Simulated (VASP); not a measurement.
# CoSi: structure and properties in VASP, part 6 of 8

How well does PBE + D3(BJ) + U reproduce what experiment finds for CoSi? The cell is relaxed first, and properties follow on it. The start is a cell from a database of measured crystal structures.

VASP 6.6.1; PBE with D3(BJ), DFT+U (Co d 5 eV), spin-polarised from a ferromagnetic start; plane waves and PAW (Co, Si).

Still holding for the runs below: The magnetic state follows from one typed start and may not be the lowest. A U on the itinerant d states of such a compound is hard to justify; it moves the bands at the Fermi level and favours large moments.

So far. Step 5 (Bands along the symmetry lines (PBE + D3(BJ) + U)): Spin up: of the bands kept, 3 cross the Fermi level on this path. Spin down: The path shows an indirect gap of 1.68 eV (valence top between Γ and R, conduction bottom between Γ and X). The least direct gap is 1.72 eV.

The database entry behind the starting cell differs from later determinations by our own check (0.1 to 0.3 % short, probably kX units), so it need not match the best structure at ambient conditions.

### Step 6. Total and projected DOS (PBE + D3(BJ) + U)

Here the states are counted by energy and projected on the atoms. The mesh is finer than in the run before.

File INCAR:

```
SYSTEM = CoSi
PREC = Accurate
ENCUT = 400
EDIFF = 1E-06
NELM = 100
ISMEAR = -5
SIGMA = 0.05
LREAL = .FALSE.
ALGO = Normal
GGA = PE
IVDW = 12
NBANDS = 53
ISPIN = 2
MAGMOM = 1.128 1.128 1.128 1.128 -0.026 -0.026 -0.026 -0.026
LDAU = .TRUE.
LDAUTYPE = 2
LDAUL = 2 -1
LDAUU = 5 0
LDAUJ = 0 0
LDAUPRINT = 1
LASPH = .TRUE.
LMAXMIX = 4
LORBIT = 11
LWAVE = .FALSE.
LCHARG = .FALSE.
KPAR = 4
NEDOS = 2001
```

File POSCAR:

```
CoSi
1.0
    4.3984237594      0.0000000000      0.0000000000
    0.0000000000      4.3984237594      0.0000000000
    0.0000000000      0.0000000000      4.3984237594
Co Si
4 4
Direct
    0.1400591412      0.1400591412      0.1400591412
    0.3599408588      0.8599408588      0.6400591412
    0.6400591412      0.3599408588      0.8599408588
    0.8599408588      0.6400591412      0.3599408588
    0.8440961369      0.8440961369      0.8440961369
    0.6559038631      0.1559038631      0.3440961369
    0.3440961369      0.6559038631      0.1559038631
    0.1559038631      0.3440961369      0.6559038631
```

File KPOINTS:

```
Automatic mesh
0
Gamma
7 7 7
0 0 0
```

Potentials, in the order of the species: Co and Si (PBE family, release 64).

The run is started by

```console
> mpirun -np 4 vasp_std
```

The program printed:

```text
[... set-up lines as in an earlier step ...]
 entering main loop
       N       E                     dE             d eps       ncg     rms          rms(c)
DAV:   1     0.340439589265E+03    0.34044E+03   -0.16560E+04  5088   0.923E+02
DAV:   2    -0.510713840469E+01   -0.34555E+03   -0.31219E+03  5112   0.245E+02
DAV:   3    -0.390071862845E+02   -0.33900E+02   -0.31427E+02  5674   0.864E+01
DAV:   4    -0.399349555487E+02   -0.92777E+00   -0.92294E+00  5958   0.147E+01
DAV:   5    -0.399590209832E+02   -0.24065E-01   -0.24065E-01  6477   0.203E+00    0.270E+01
DAV:   6    -0.425059475714E+02   -0.25469E+01   -0.21135E+01  5937   0.695E+01    0.183E+01
DAV:   7    -0.374343861214E+02    0.50716E+01   -0.12594E+01  6248   0.513E+01    0.841E+00
DAV:   8    -0.374852980190E+02   -0.50912E-01   -0.67764E-01  8055   0.719E+00    0.438E+00
DAV:   9    -0.375730060287E+02   -0.87708E-01   -0.14778E-01  7632   0.320E+00    0.283E+00
DAV:  10    -0.377057918206E+02   -0.13279E+00   -0.51192E-02  7805   0.240E+00    0.248E+00
DAV:  11    -0.377958462361E+02   -0.90054E-01   -0.13855E-01  7744   0.564E+00    0.176E+00
DAV:  12    -0.378177570388E+02   -0.21911E-01   -0.56653E-02  6976   0.347E+00    0.869E-01
DAV:  13    -0.378439141348E+02   -0.26157E-01   -0.10873E-02  7371   0.145E+00    0.318E-01
DAV:  14    -0.378496067626E+02   -0.56926E-02   -0.89162E-03  7488   0.713E-01    0.155E-01
DAV:  15    -0.378502863791E+02   -0.67962E-03   -0.22237E-03  6271   0.325E-01    0.795E-02
DAV:  16    -0.378504075149E+02   -0.12114E-03   -0.32077E-04  6826   0.153E-01    0.636E-02
DAV:  17    -0.378504898664E+02   -0.82351E-04   -0.12967E-04  6862   0.912E-02    0.448E-02
DAV:  18    -0.378505541429E+02   -0.64277E-04   -0.36574E-05  7255   0.643E-02    0.212E-02
DAV:  19    -0.378506018036E+02   -0.47661E-04   -0.31124E-05  7910   0.678E-02    0.102E-02
DAV:  20    -0.378506272789E+02   -0.25475E-04   -0.31947E-05  7362   0.619E-02    0.119E-02
DAV:  21    -0.378506381907E+02   -0.10912E-04   -0.17608E-05  6588   0.427E-02    0.381E-03
DAV:  22    -0.378506399373E+02   -0.17466E-05   -0.68055E-06  4822   0.168E-02    0.162E-03
DAV:  23    -0.378506401641E+02   -0.22679E-06   -0.12004E-06  3473   0.791E-03
   1 F= -.41877745E+02 E0= -.41877745E+02  d E =0.000000E+00  mag=     3.9999
 -----------------------------------------------------------------------------
|                                                                             |
|           W    W    AA    RRRRR   N    N  II  N    N   GGGG   !!!           |
|           W    W   A  A   R    R  NN   N  II  NN   N  G    G  !!!           |
|           W    W  A    A  R    R  N N  N  II  N N  N  G       !!!           |
|           W WW W  AAAAAA  RRRRR   N  N N  II  N  N N  G  GGG   !            |
|           WW  WW  A    A  R   R   N   NN  II  N   NN  G    G                |
|           W    W  A    A  R    R  N    N  II  N    N   GGGG   !!!           |
|                                                                             |
|     Tetrahedron method does not include variations of the Fermi             |
|     occupations, so forces and stress will be inaccurate. We suggest        |
|     using a different smearing scheme ISMEAR = 1 or 2 for metals in         |
|     relaxations.                                                            |
|                                                                             |
 -----------------------------------------------------------------------------
```

The job ended after 65 s (4 MPI ranks of Intel Xeon Platinum 8259CL at 2.50GHz (Skylake/Cascade Lake), shared host; peak memory 1.1 GiB; 4.3 min of CPU time).

From OUTCAR (step 6):

```text
   k-points           NKPTS =     24   k-points in BZ     NKDIM =     24   number of bands    NBANDS=     53

   NELECT =      52.0000    total number of electrons

atom =   1  type =  1  l = 2

 onsite density matrix

spin component  1

  0.8967 -0.0161 -0.0126 -0.0161  0.0004
 -0.0161  0.8967  0.0060 -0.0161 -0.0111
 -0.0126  0.0060  0.8750  0.0066 -0.0000
 -0.0161 -0.0161  0.0066  0.8967  0.0107
  0.0004 -0.0111 -0.0000  0.0107  0.8750

spin component  2

  0.6231  0.1108  0.1525  0.1108 -0.0370
  0.1108  0.6231 -0.0442  0.1108  0.1505
  0.1525 -0.0442  0.7123 -0.1083 -0.0000
  0.1108  0.1108 -0.1083  0.6231 -0.1135
 -0.0370  0.1505 -0.0000 -0.1135  0.7123

 occupancies and eigenvectors

  o =  0.3957  v =  0.0000  0.0000  0.0000  0.0000  0.0000 -0.6732  0.1769  0.5185  0.4964  0.0153      0.0000  0.0000  0.0000  0.0000  0.0000  0.0000  0.0000  0.0000  0.0000  0.0000
  o =  0.3957  v =  0.0000  0.0000  0.0000  0.0000  0.0000  0.1845 -0.6753 -0.0153  0.4908  0.5185      0.0000  0.0000  0.0000  0.0000  0.0000  0.0000  0.0000  0.0000  0.0000  0.0000
  o =  0.8289  v =  0.0000  0.0000  0.0000  0.0000  0.0000 -0.4113  0.1183 -0.8549  0.2930 -0.0021      0.0000  0.0000  0.0000  0.0000  0.0000  0.0000  0.0000  0.0000  0.0000  0.0000
  o =  0.8289  v =  0.0000  0.0000  0.0000  0.0000  0.0000  0.1009 -0.4067  0.0021  0.3058 -0.8549      0.0000  0.0000  0.0000  0.0000  0.0000  0.0000  0.0000  0.0000  0.0000  0.0000
  o =  0.8447  v =  0.0000  0.0000  0.0000  0.0000  0.0000 -0.5774 -0.5774 -0.0000 -0.5774 -0.0000      0.0000  0.0000  0.0000  0.0000  0.0000  0.0000  0.0000  0.0000  0.0000  0.0000
  o =  0.8646  v = -0.5774 -0.5774 -0.0000 -0.5774  0.0000  0.0000  0.0000  0.0000  0.0000  0.0000      0.0000  0.0000  0.0000  0.0000  0.0000  0.0000  0.0000  0.0000  0.0000  0.0000
  o =  0.8694  v =  0.2385 -0.0020  0.8322 -0.2365  0.4411  0.0000  0.0000  0.0000  0.0000  0.0000      0.0000  0.0000  0.0000  0.0000  0.0000  0.0000  0.0000  0.0000  0.0000  0.0000
  o =  0.8694  v = -0.1354  0.2743 -0.4411 -0.1389  0.8322  0.0000  0.0000  0.0000  0.0000  0.0000      0.0000  0.0000  0.0000  0.0000  0.0000  0.0000  0.0000  0.0000  0.0000  0.0000
  o =  0.9183  v = -0.4597 -0.3041  0.2085  0.7638  0.2634  0.0000  0.0000  0.0000  0.0000  0.0000      0.0000  0.0000  0.0000  0.0000  0.0000  0.0000  0.0000  0.0000  0.0000  0.0000
  o =  0.9183  v = -0.6165  0.7064  0.2634 -0.0899 -0.2085  0.0000  0.0000  0.0000  0.0000  0.0000      0.0000  0.0000  0.0000  0.0000  0.0000  0.0000  0.0000  0.0000  0.0000  0.0000

atom =   2  type =  1  l = 2

 onsite density matrix

spin component  1

  0.8967  0.0161 -0.0126  0.0161  0.0004
  0.0161  0.8967 -0.0060 -0.0161  0.0111
 -0.0126 -0.0060  0.8750 -0.0066 -0.0000
  0.0161 -0.0161 -0.0066  0.8967 -0.0107
  0.0004  0.0111 -0.0000 -0.0107  0.8750

spin component  2

  0.6231 -0.1108  0.1525 -0.1108 -0.0370
 -0.1108  0.6231  0.0442  0.1108 -0.1505
  0.1525  0.0442  0.7123  0.1083 -0.0000
 -0.1108  0.1108  0.1083  0.6231  0.1135
 -0.0370 -0.1505 -0.0000  0.1135  0.7123

 occupancies and eigenvectors

  o =  0.3957  v =  0.0000  0.0000  0.0000  0.0000  0.0000 -0.5856  0.0363  0.4894 -0.6218  0.1718      0.0000  0.0000  0.0000  0.0000  0.0000  0.0000  0.0000  0.0000  0.0000  0.0000
  o =  0.3957  v =  0.0000  0.0000  0.0000  0.0000  0.0000  0.3800  0.6971 -0.1718 -0.3172  0.4894      0.0000  0.0000  0.0000  0.0000  0.0000  0.0000  0.0000  0.0000  0.0000  0.0000
  o =  0.8289  v =  0.0000  0.0000  0.0000  0.0000  0.0000  0.3848  0.0391  0.8391  0.3457  0.1641      0.0000  0.0000  0.0000  0.0000  0.0000  0.0000  0.0000  0.0000  0.0000  0.0000
  o =  0.8289  v =  0.0000  0.0000  0.0000  0.0000  0.0000  0.1770  0.4217  0.1641 -0.2448 -0.8391      0.0000  0.0000  0.0000  0.0000  0.0000  0.0000  0.0000  0.0000  0.0000  0.0000
  o =  0.8447  v =  0.0000  0.0000  0.0000  0.0000  0.0000  0.5774 -0.5774  0.0000 -0.5774  0.0000      0.0000  0.0000  0.0000  0.0000  0.0000  0.0000  0.0000  0.0000  0.0000  0.0000
[...]
o =  0.3957  v =  0.0000  0.0000  0.0000  0.0000  0.0000 -0.6170  0.5913 -0.3884 -0.0257  0.3439      0.0000  0.0000  0.0000  0.0000  0.0000  0.0000  0.0000  0.0000  0.0000  0.0000
  o =  0.3957  v =  0.0000  0.0000  0.0000  0.0000  0.0000  0.3265  0.3710  0.3439  0.6976  0.3884      0.0000  0.0000  0.0000  0.0000  0.0000  0.0000  0.0000  0.0000  0.0000  0.0000
  o =  0.8289  v =  0.0000  0.0000  0.0000  0.0000  0.0000 -0.4226  0.2352  0.8160 -0.1875 -0.2552      0.0000  0.0000  0.0000  0.0000  0.0000  0.0000  0.0000  0.0000  0.0000  0.0000
  o =  0.8289  v =  0.0000  0.0000  0.0000  0.0000  0.0000  0.0276  0.3522 -0.2552  0.3798 -0.8160      0.0000  0.0000  0.0000  0.0000  0.0000  0.0000  0.0000  0.0000  0.0000  0.0000
  o =  0.8447  v =  0.0000  0.0000  0.0000  0.0000  0.0000  0.5774  0.5774  0.0000 -0.5774 -0.0000      0.0000  0.0000  0.0000  0.0000  0.0000  0.0000  0.0000  0.0000  0.0000  0.0000
  o =  0.8646  v =  0.5774  0.5774 -0.0000 -0.5774 -0.0000  0.0000  0.0000  0.0000  0.0000  0.0000      0.0000  0.0000  0.0000  0.0000  0.0000  0.0000  0.0000  0.0000  0.0000  0.0000
  o =  0.8694  v = -0.2713  0.1007  0.9352 -0.1706  0.1117  0.0000  0.0000  0.0000  0.0000  0.0000      0.0000  0.0000  0.0000  0.0000  0.0000  0.0000  0.0000  0.0000  0.0000  0.0000
  o =  0.8694  v =  0.0404 -0.2551 -0.1117 -0.2148  0.9352  0.0000  0.0000  0.0000  0.0000  0.0000      0.0000  0.0000  0.0000  0.0000  0.0000  0.0000  0.0000  0.0000  0.0000  0.0000
  o =  0.9183  v = -0.7627  0.4664 -0.3318 -0.2963  0.0525  0.0000  0.0000  0.0000  0.0000  0.0000      0.0000  0.0000  0.0000  0.0000  0.0000  0.0000  0.0000  0.0000  0.0000  0.0000
  o =  0.9183  v = -0.0982 -0.6114 -0.0525 -0.7097 -0.3318  0.0000  0.0000  0.0000  0.0000  0.0000      0.0000  0.0000  0.0000  0.0000  0.0000  0.0000  0.0000  0.0000  0.0000  0.0000

 E-fermi :  12.9211

 spin component 1
 k-point     1 :       0.0000    0.0000    0.0000
  band No.  band energies     occupation
    ...
     23       9.9463      1.00000
     24       9.9463      1.00000
     25      10.6131      1.00000
     26      10.6131      1.00000
     27      10.6131      1.00000
     28      14.2067     -0.10147
     29      14.2067      0.00000
     30      14.2067      0.00000
     31      14.4859      0.00000
     32      14.4859      0.00000
    ...

 k-point     2 :       0.1429    0.0000    0.0000
  band No.  band energies     occupation
    ...
     23       9.8940      1.00000
     24       9.9563      1.00000
     25      10.5378      1.00000
     26      10.5844      1.00000
     27      11.3406      1.00000
     28      13.4006     -0.16814
     29      13.4655     -0.00934
     30      13.8747      0.00000
     31      14.1881      0.00000
     32      15.0602      0.00000
    ...

 Edisp (eV)   -4.02710

  Total      -0.01405    -0.01405    -0.01405     0.00000     0.00000     0.00000
  in kB      -0.26454    -0.26454    -0.26454     0.00000     0.00000     0.00000
  external pressure =       -0.26 kB  Pullay stress =        0.00 kB

 POSITION                                       TOTAL-FORCE (eV/Angst)
 -----------------------------------------------------------------------------------
      0.61604      0.61604      0.61604         0.000620      0.000620      0.000620
      1.58317      3.78238      2.81525        -0.000620     -0.000620      0.000620
      2.81525      1.58317      3.78238         0.000620     -0.000620     -0.000620
      3.78238      2.81525      1.58317        -0.000620      0.000620     -0.000620
      3.71269      3.71269      3.71269        -0.001517     -0.001517     -0.001517
      2.88494      0.68573      1.51348         0.001517      0.001517     -0.001517
      1.51348      2.88494      0.68573        -0.001517      0.001517      0.001517
      0.68573      1.51348      2.88494         0.001517     -0.001517      0.001517
 -----------------------------------------------------------------------------------
    total drift:                                0.000001      0.000001      0.000000

  FREE ENERGIE OF THE ION-ELECTRON SYSTEM (eV)
  ---------------------------------------------------
  free  energy   TOTEN  =       -41.8777448648 eV

  energy  without entropy=      -41.8777448648  energy(sigma->0) =      -41.87774486

 magnetization (x)
# of ion       s       p       d       tot
------------------------------------------
    1       -0.001  -0.018   1.147   1.129
    2       -0.001  -0.018   1.147   1.129
    3       -0.001  -0.018   1.147   1.129
    4       -0.001  -0.018   1.147   1.129
    5        0.000  -0.027   0.000  -0.026
    6        0.000  -0.027   0.000  -0.026
    7        0.000  -0.027   0.000  -0.026
    8        0.000  -0.027   0.000  -0.026
--------------------------------------------------
tot         -0.002  -0.179   4.589   4.409

[... 7 parts as in an earlier step ...]

[... 14 further parts left out ...]
```

With tetrahedra the forces and stress of a metal are not exact derivatives of the energy.

This step gave:

```
SCF cycles                                        : 23
irreducible k-points                              : 24
free energy (TOTEN)                               : -41.88 eV
Fermi energy                                      : 12.92 eV
pressure                                          : -0.02645 GPa
moment of the cell, from the last line of the log : 4.000 μB
DOS at the Fermi level                            : 0.6180 states/eV/cell
```

The density of states has structure finer than the step of the table below, so its rows give means over 1 eV, whole bins alone (the curve runs from -12.0 to 2.42 eV). Peaks (eV: height): total down -3.5: 9.31, -3.0: 9.66, -2.4: 9.21, 0.8: 11.2; total up -5.7: 10.1, -4.1: 8.12, -3.9: 7.92, -3.3: 9.02; Co d up -5.7: 7.23, -4.1: 6.65, -3.9: 6.80, -3.3: 8.07; Co d down -3.5: 5.80, -3.0: 7.30, -2.4: 7.84, 0.8: 9.73; Si p up -7.4: 0.395, -6.4: 0.416, -6.1: 0.539, -5.7: 0.677.

States under -12.0 eV and over 2.4 eV are left out. Density of states against energy, zero at the Fermi level; means over each step; 7 of 12 lines; values in states/eV/cell:

| energy (eV) | total down | total up | Co d up | Co d down | Si p up | Si p down | Co p up |
| --- | --- | --- | --- | --- | --- | --- | --- |
| -11 | 0.769 | 0.800 | 0.0511 | 0.0387 | 0.0325 | 0.0319 | 0.0792 |
| -10 | 0.699 | 0.831 | 0.123 | 0.0692 | 0.0597 | 0.0532 | 0.0585 |
| -9 | 0.885 | 0.883 | 0.202 | 0.139 | 0.0567 | 0.0648 | 0.0576 |
| -8 | 0.677 | 0.849 | 0.244 | 0.134 | 0.0979 | 0.0667 | 0.0432 |
| -7 | 1.19 | 1.74 | 0.730 | 0.272 | 0.248 | 0.229 | 0.0769 |
| -6 | 1.65 | 3.98 | 2.65 | 0.526 | 0.330 | 0.296 | 0.156 |
| -5 | 2.26 | 5.26 | 4.03 | 1.15 | 0.270 | 0.319 | 0.190 |
| -4 | 3.66 | 5.42 | 4.55 | 2.34 | 0.163 | 0.303 | 0.139 |
| -3 | 4.83 | 4.36 | 3.59 | 3.54 | 0.152 | 0.247 | 0.155 |
| -2 | 5.11 | 1.08 | 0.634 | 4.08 | 0.0893 | 0.149 | 0.106 |
| -1 | 1.03 | 1.10 | 0.554 | 0.734 | 0.137 | 0.0377 | 0.0992 |
| 0 | 0 | 1.01 | 0.481 | 0 | 0.115 | 0 | 0.0633 |
| 1 | 3.70 | 1.43 | 0.534 | 3.04 | 0.208 | 0.165 | 0.0929 |

The finer mesh and the other smearing move the Fermi level by -0.12 eV from the 5×5×5 run, one measure of the sampling error in the zero of the bands above. Of the states within 0.3 eV of the Fermi level, the largest shares in the PAW spheres are Co d 49 %, Si p 11 % and Si s 10 %. The rest lies in smaller channels or between the spheres.

(Continued in part 7 of 8.)

[Lines on the potential files, build, host, timing and source positions are cut from VASP's logs without a mark.]

[Logs are printed without paths, hosts, clocks, repeated set-up lines and the standing remarks that a program may print on its own settings, such as how far it seeks lower states.]

[Hosts, paths, dates, database ids (printed as entryN), source tags and the programs' standing remarks are cut or masked in the printed files.]

[A measured line is paired with the nearest computed mode of its activity, which favours agreement.]

[In band tables of VASP the shares of atoms and orbitals are scaled to a sum of 1 inside the atoms' spheres.]
